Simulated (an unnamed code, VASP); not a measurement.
# Cross-check of CdS between VASP and the unnamed code

Aim: how closely do two programs agree when they are given the same cell, functional and k mesh? The cell is taken from a series of runs on this material, whose earlier steps may have relaxed, scaled, displaced or heated it; both programs get it as it stands.

Calculated with the unnamed code; plane waves, with VASP 6.6.1 beside it; LDA.

## (1) Starting point

Symmetry: Fm-3m, No. 225, cubic system. Conventional cell: a = 5.340 Å, b = 5.340 Å, c = 5.340 Å, α = 90.00°, β = 90.00°, γ = 90.00°. Nearest to Cd lie 6 S at 2.67 Å. S has 6 Cd at 2.67 Å nearest. Farther neighbours and most contacts between anions are not listed.

## (2) VASP: zone-centre phonons, LDA

Second derivatives magnify differences that forces hide, and they need a tight electronic threshold.

Lines of VASP's logs that name or quote its potential files are left out.

File INCAR:

```
SYSTEM = CdS
PREC = Accurate
ENCUT = 500
EDIFF = 1E-08
NELM = 120
ISMEAR = 1
SIGMA = 0.2
LREAL = .FALSE.
ALGO = Normal
GGA = PW92
NBANDS = 15
LORBIT = 11
LWAVE = .FALSE.
LCHARG = .FALSE.
ISIF = 2
IBRION = 8
LASPH = .TRUE.
GGA_COMPAT = .FALSE.
KPAR = 2
```

File POSCAR:

```
CdS
1.0
    0.0000000000      2.6698506594      2.6698506594
    2.6698506594      0.0000000000      2.6698506594
    2.6698506594      2.6698506594      0.0000000000
Cd S
1 1
Direct
    0.0000000000      0.0000000000      0.0000000000
    0.5000000000      0.5000000000      0.5000000000
```

File KPOINTS:

```
Automatic mesh
0
Gamma
16 16 16
0 0 0
```

PAW data sets: Cd and S (LDA family, release 64).

On the command line:

```console
> mpirun -np 2 vasp_std
```

Numbers of over 12 decimals in the logs are rounded to 6 here.

Log:

```text
[banner, memory and clock lines left out]
running    2 mpi-ranks, on    1 nodes
 distrk:  each k-point on    1 cores,    2 groups
 distr:  one band on    1 cores,    1 groups

 POSCAR found type information on POSCAR CdS
 POSCAR found :  2 types and       2 ions
|                                                                             |
|               ----> ADVICE to this user running VASP <----                  |
|                                                                             |
|     You enforced a specific xc type in the INCAR file but a different       |
|     [... a line on the potential file left out ...]
|     I HOPE YOU KNOW WHAT YOU ARE DOING!                                     |
|                                                                             |

 LDA part: xc-table for (Slater(with rela. corr.)+PW92), standard interpolation
 POSCAR, INCAR and KPOINTS ok, starting setup
 FFT: planning ... GRIDC
 FFT: planning ... GRID_SOFT
 FFT: planning ... GRID
 WAVECAR not read
 entering main loop
       N       E                     dE             d eps       ncg     rms          rms(c)
DAV:   1     0.106223824076E+03    0.10622E+03   -0.93385E+03  4518   0.111E+03
DAV:   2    -0.402189246783E+01   -0.11025E+03   -0.10331E+03  5176   0.270E+02
DAV:   3    -0.778166897975E+01   -0.37598E+01   -0.37532E+01  5288   0.523E+01
DAV:   4    -0.779929339802E+01   -0.17624E-01   -0.17622E-01  5379   0.362E+00
DAV:   5    -0.779945521224E+01   -0.16181E-03   -0.16181E-03  5456   0.340E-01    0.884E+00
DAV:   6    -0.729473265669E+01    0.50472E+00   -0.82512E-01  6141   0.130E+01    0.715E+00
DAV:   7    -0.726483448349E+01    0.29898E-01   -0.16186E-01  5561   0.311E+00    0.345E+00
DAV:   8    -0.726006890348E+01    0.47656E-02   -0.19102E-02  4889   0.184E+00    0.290E-01
DAV:   9    -0.725966918983E+01    0.39971E-03   -0.20625E-03  5638   0.747E-01    0.461E-02
DAV:  10    -0.725964412489E+01    0.25065E-04   -0.18754E-04  5218   0.181E-01    0.403E-02
DAV:  11    -0.725964914494E+01   -0.50201E-05   -0.25169E-05  5400   0.506E-02    0.246E-02
DAV:  12    -0.725964786731E+01    0.12776E-05   -0.80393E-06  5323   0.295E-02    0.573E-03
DAV:  13    -0.725964776038E+01    0.10693E-06   -0.89172E-07  4854   0.741E-03    0.280E-03
DAV:  14    -0.725964776046E+01   -0.86402E-10   -0.27350E-08  5372   0.137E-03
   1 F= -.72596478E+01 E0= -.72604269E+01  d E =0.233751E-02
 Linear response reoptimize wavefunctions to high precision
DAV:   1    -0.725964775992E+01    0.54229E-09   -0.17059E-09  4109   0.560E-04
DAV:   2    -0.725964775995E+01   -0.27512E-10   -0.27654E-10  2826   0.158E-04
 Linear response DOF=           2
 Linear response progress:
  Degree of freedom:   1/  2
       N       E                     dE             d eps       ncg     rms          rms(c)
RMM:   1    -0.430418740658E+00   -0.43042E+00   -0.20786E-01 16619   0.339E+00
RMM:   2    -0.430340660246E+00    0.78080E-04   -0.17678E-03 15938   0.331E-01    0.898E-02
RMM:   3    -0.429987618837E+00    0.35304E-03   -0.54119E-05 17975   0.538E-02    0.480E-02
RMM:   4    -0.429621375316E+00    0.36624E-03   -0.28053E-05 17683   0.381E-02    0.958E-03
RMM:   5    -0.429570023171E+00    0.51352E-04   -0.43647E-07 16102   0.515E-03    0.255E-03
RMM:   6    -0.429583028699E+00   -0.13006E-04   -0.10743E-07 17770   0.228E-03    0.464E-04
RMM:   7    -0.429586700659E+00   -0.36720E-05   -0.46582E-09 18617   0.386E-04    0.886E-05
RMM:   8    -0.429586682549E+00    0.18110E-07   -0.85044E-10 18476   0.163E-04    0.353E-05
RMM:   9    -0.429586874492E+00   -0.19194E-06   -0.38801E-10 18857   0.381E-05    0.863E-06
RMM:  10    -0.429586841004E+00    0.33488E-07   -0.24566E-10 18958   0.132E-05    0.101E-06
RMM:  11    -0.429586842015E+00   -0.10110E-08    0.18722E-10 15474   0.720E-06    0.216E-07
 first order change of Fermi-energy  -0.42031E-03
 force on displaced ion       1 direction 1 :  -2.286   0.000   0.000
 Linear response progress:
  Degree of freedom:   2/  2
       N       E                     dE             d eps       ncg     rms          rms(c)
RMM:   1    -0.103497193498E+00   -0.10350E+00    0.22566E-02 23829   0.176E+00
RMM:   2    -0.102888186209E+00    0.60901E-03   -0.19514E-03 16492   0.294E-01    0.110E-01
RMM:   3    -0.103237286573E+00   -0.34910E-03   -0.14015E-04 16574   0.711E-02    0.510E-02
RMM:   4    -0.103586174483E+00   -0.34889E-03   -0.61496E-05 16743   0.439E-02    0.116E-02
RMM:   5    -0.103608041228E+00   -0.21867E-04   -0.29057E-06 17163   0.113E-02    0.577E-03
RMM:   6    -0.103608556405E+00   -0.51518E-06   -0.21295E-08 17421   0.104E-03    0.459E-03
RMM:   7    -0.103616960986E+00   -0.84046E-05   -0.64652E-08 16790   0.117E-03    0.762E-04
RMM:   8    -0.103616126668E+00    0.83432E-06   -0.22843E-09 17643   0.172E-04    0.677E-04
RMM:   9    -0.103614899899E+00    0.12268E-05   -0.37606E-10 17587   0.117E-04    0.314E-05
RMM:  10    -0.103615230883E+00   -0.33098E-06   -0.57437E-09 17330   0.330E-05    0.185E-05
RMM:  11    -0.103615272488E+00   -0.41604E-07    0.46885E-08 17755   0.118E-05    0.157E-06
RMM:  12    -0.103615273286E+00   -0.79828E-09    0.18917E-08 13428   0.466E-06    0.751E-07
 first order change of Fermi-energy   0.18950E-02
 force on displaced ion       2 direction 1 :  -2.267   0.000   0.000
 Linear response finished
```

OUTCAR, selected parts (step 2):

```text
ion  position               nearest neighbor table
   1  0.000  0.000  0.000-   2 2.67   2 2.67   2 2.67   2 2.67   2 2.67   2 2.67
   2  0.500  0.500  0.500-   1 2.67   1 2.67   1 2.67   1 2.67   1 2.67   1 2.67

  LATTYP: Found a face centered cubic cell.
 ALAT       =     5.3397013188

 Subroutine GETGRP returns: Found 48 space group operations
 (whereof 48 operations were pure point group operations)

The static configuration has the point symmetry O_h .

 Found    145 irreducible k-points:

   k-points           NKPTS =    145   k-points in BZ     NKDIM =    145   number of bands    NBANDS=     15

   dimension x,y,z NGX =    28 NGY =   28 NGZ =   28
   dimension x,y,z NGXF=    56 NGYF=   56 NGZF=   56

   ENCUT  =  500.0 eV  36.75 Ry    6.06 a.u.   6.88  6.88  6.88*2*pi/ulx,y,z

   NELECT =      18.0000    total number of electrons

 k-points in reciprocal lattice and weights: Automatic mesh
   0.00000000  0.00000000  0.00000000       0.000
   0.06250000  0.00000000  0.00000000       0.002
   0.12500000  0.00000000  0.00000000       0.002
   0.18750000  0.00000000  0.00000000       0.002
   0.25000000  0.00000000  0.00000000       0.002
   0.31250000  0.00000000  0.00000000       0.002
   0.37500000  0.00000000  0.00000000       0.002
   0.43750000  0.00000000  0.00000000       0.002
   0.50000000  0.00000000  0.00000000       0.001
[...]
-0.31250000  0.50000000  0.18750000       0.003
  -0.25000000  0.50000000  0.25000000       0.001

 average (electrostatic) potential at core
       1 -38.1341       2 -87.6235

  Total        0.1610129      0.1610129      0.1610129     -0.0000000      0.0000000      0.0000000
  in kB        6.7776704      6.7776704      6.7776704     -0.0000000      0.0000000      0.0000000
  external PRESSURE =       6.7776704 kB  Pullay stress =       0.0000000 kB

  energy-cutoff  :      500.00
  volume of cell :       38.06
      direct lattice vectors                 reciprocal lattice vectors
     0.000000000  2.669850659  2.669850659    -0.187276392  0.187276392  0.187276392
     2.669850659  0.000000000  2.669850659     0.187276392 -0.187276392  0.187276392
     2.669850659  2.669850659  0.000000000     0.187276392  0.187276392 -0.187276392

 POSITION                                       TOTAL-FORCE (eV/Angst)
 -----------------------------------------------------------------------------------
      0.00000      0.00000      0.00000         0.000000      0.000000     -0.000000
      2.66985      2.66985      2.66985        -0.000000      0.000000      0.000000
 -----------------------------------------------------------------------------------
    total drift:                                0.000000      0.000000      0.000000

 Eigenvectors and eigenvalues of the dynamical matrix
 ----------------------------------------------------

   1 f  =    4.716454 THz    29.634356 2PiTHz  157.323982 cm-1    19.505679 meV
             X         Y         Z           dx          dy          dz
      0.000000  0.000000  0.000000     0.000000    0.000000   -0.472642
      2.669851  2.669851  2.669851     0.000000    0.000000    0.881254

   2 f  =    4.716454 THz    29.634356 2PiTHz  157.323982 cm-1    19.505679 meV
             X         Y         Z           dx          dy          dz
      0.000000  0.000000  0.000000     0.334209    0.334209    0.000000
      2.669851  2.669851  2.669851    -0.623141   -0.623141    0.000000

   3 f  =    4.716454 THz    29.634356 2PiTHz  157.323982 cm-1    19.505679 meV
             X         Y         Z           dx          dy          dz
      0.000000  0.000000  0.000000     0.334209   -0.334209   -0.000000
      2.669851  2.669851  2.669851    -0.623141    0.623141    0.000000

   4 f/i=    0.008193 THz     0.051481 2PiTHz    0.273303 cm-1     0.033885 meV
             X         Y         Z           dx          dy          dz
      0.000000  0.000000  0.000000    -0.870023   -0.140249    0.000000
      2.669851  2.669851  2.669851    -0.466619   -0.075220    0.000000

   5 f/i=    0.008193 THz     0.051481 2PiTHz    0.273303 cm-1     0.033885 meV
             X         Y         Z           dx          dy          dz
      0.000000  0.000000  0.000000     0.000000    0.000000    0.881254
      2.669851  2.669851  2.669851     0.000000    0.000000    0.472642

   6 f/i=    0.008193 THz     0.051481 2PiTHz    0.273303 cm-1     0.033885 meV
             X         Y         Z           dx          dy          dz
      0.000000  0.000000  0.000000    -0.140249    0.870023   -0.000000
      2.669851  2.669851  2.669851    -0.075220    0.466619    0.000000

 ELASTIC MODULI CONTR FROM IONIC RELAXATION (kBar)
 Direction    XX          YY          ZZ          XY          YZ          ZX
 --------------------------------------------------------------------------------
 XX           0.0000      0.0000      0.0000      0.0000      0.0000      0.0000
 YY           0.0000      0.0000      0.0000      0.0000      0.0000      0.0000
 ZZ           0.0000      0.0000      0.0000      0.0000      0.0000      0.0000
 XY           0.0000      0.0000      0.0000      0.0000      0.0000      0.0000
 YZ           0.0000      0.0000      0.0000      0.0000      0.0000      0.0000
 ZX           0.0000      0.0000      0.0000      0.0000      0.0000      0.0000
 --------------------------------------------------------------------------------
```

(Part 1 of 2 ends here.)

[Lines on the potential files, build, host, timing and source positions are cut from VASP's logs without a mark.]

[Logs are printed without paths, hosts, clocks, repeated set-up lines and the standing remarks that a program may print on its own settings, such as how far it seeks lower states.]

[Hosts, paths, dates, database ids (printed as entryN), source tags and the programs' standing remarks are cut or masked in the printed files.]

[VASP runs that did not converge can be left out without a line of their own.]
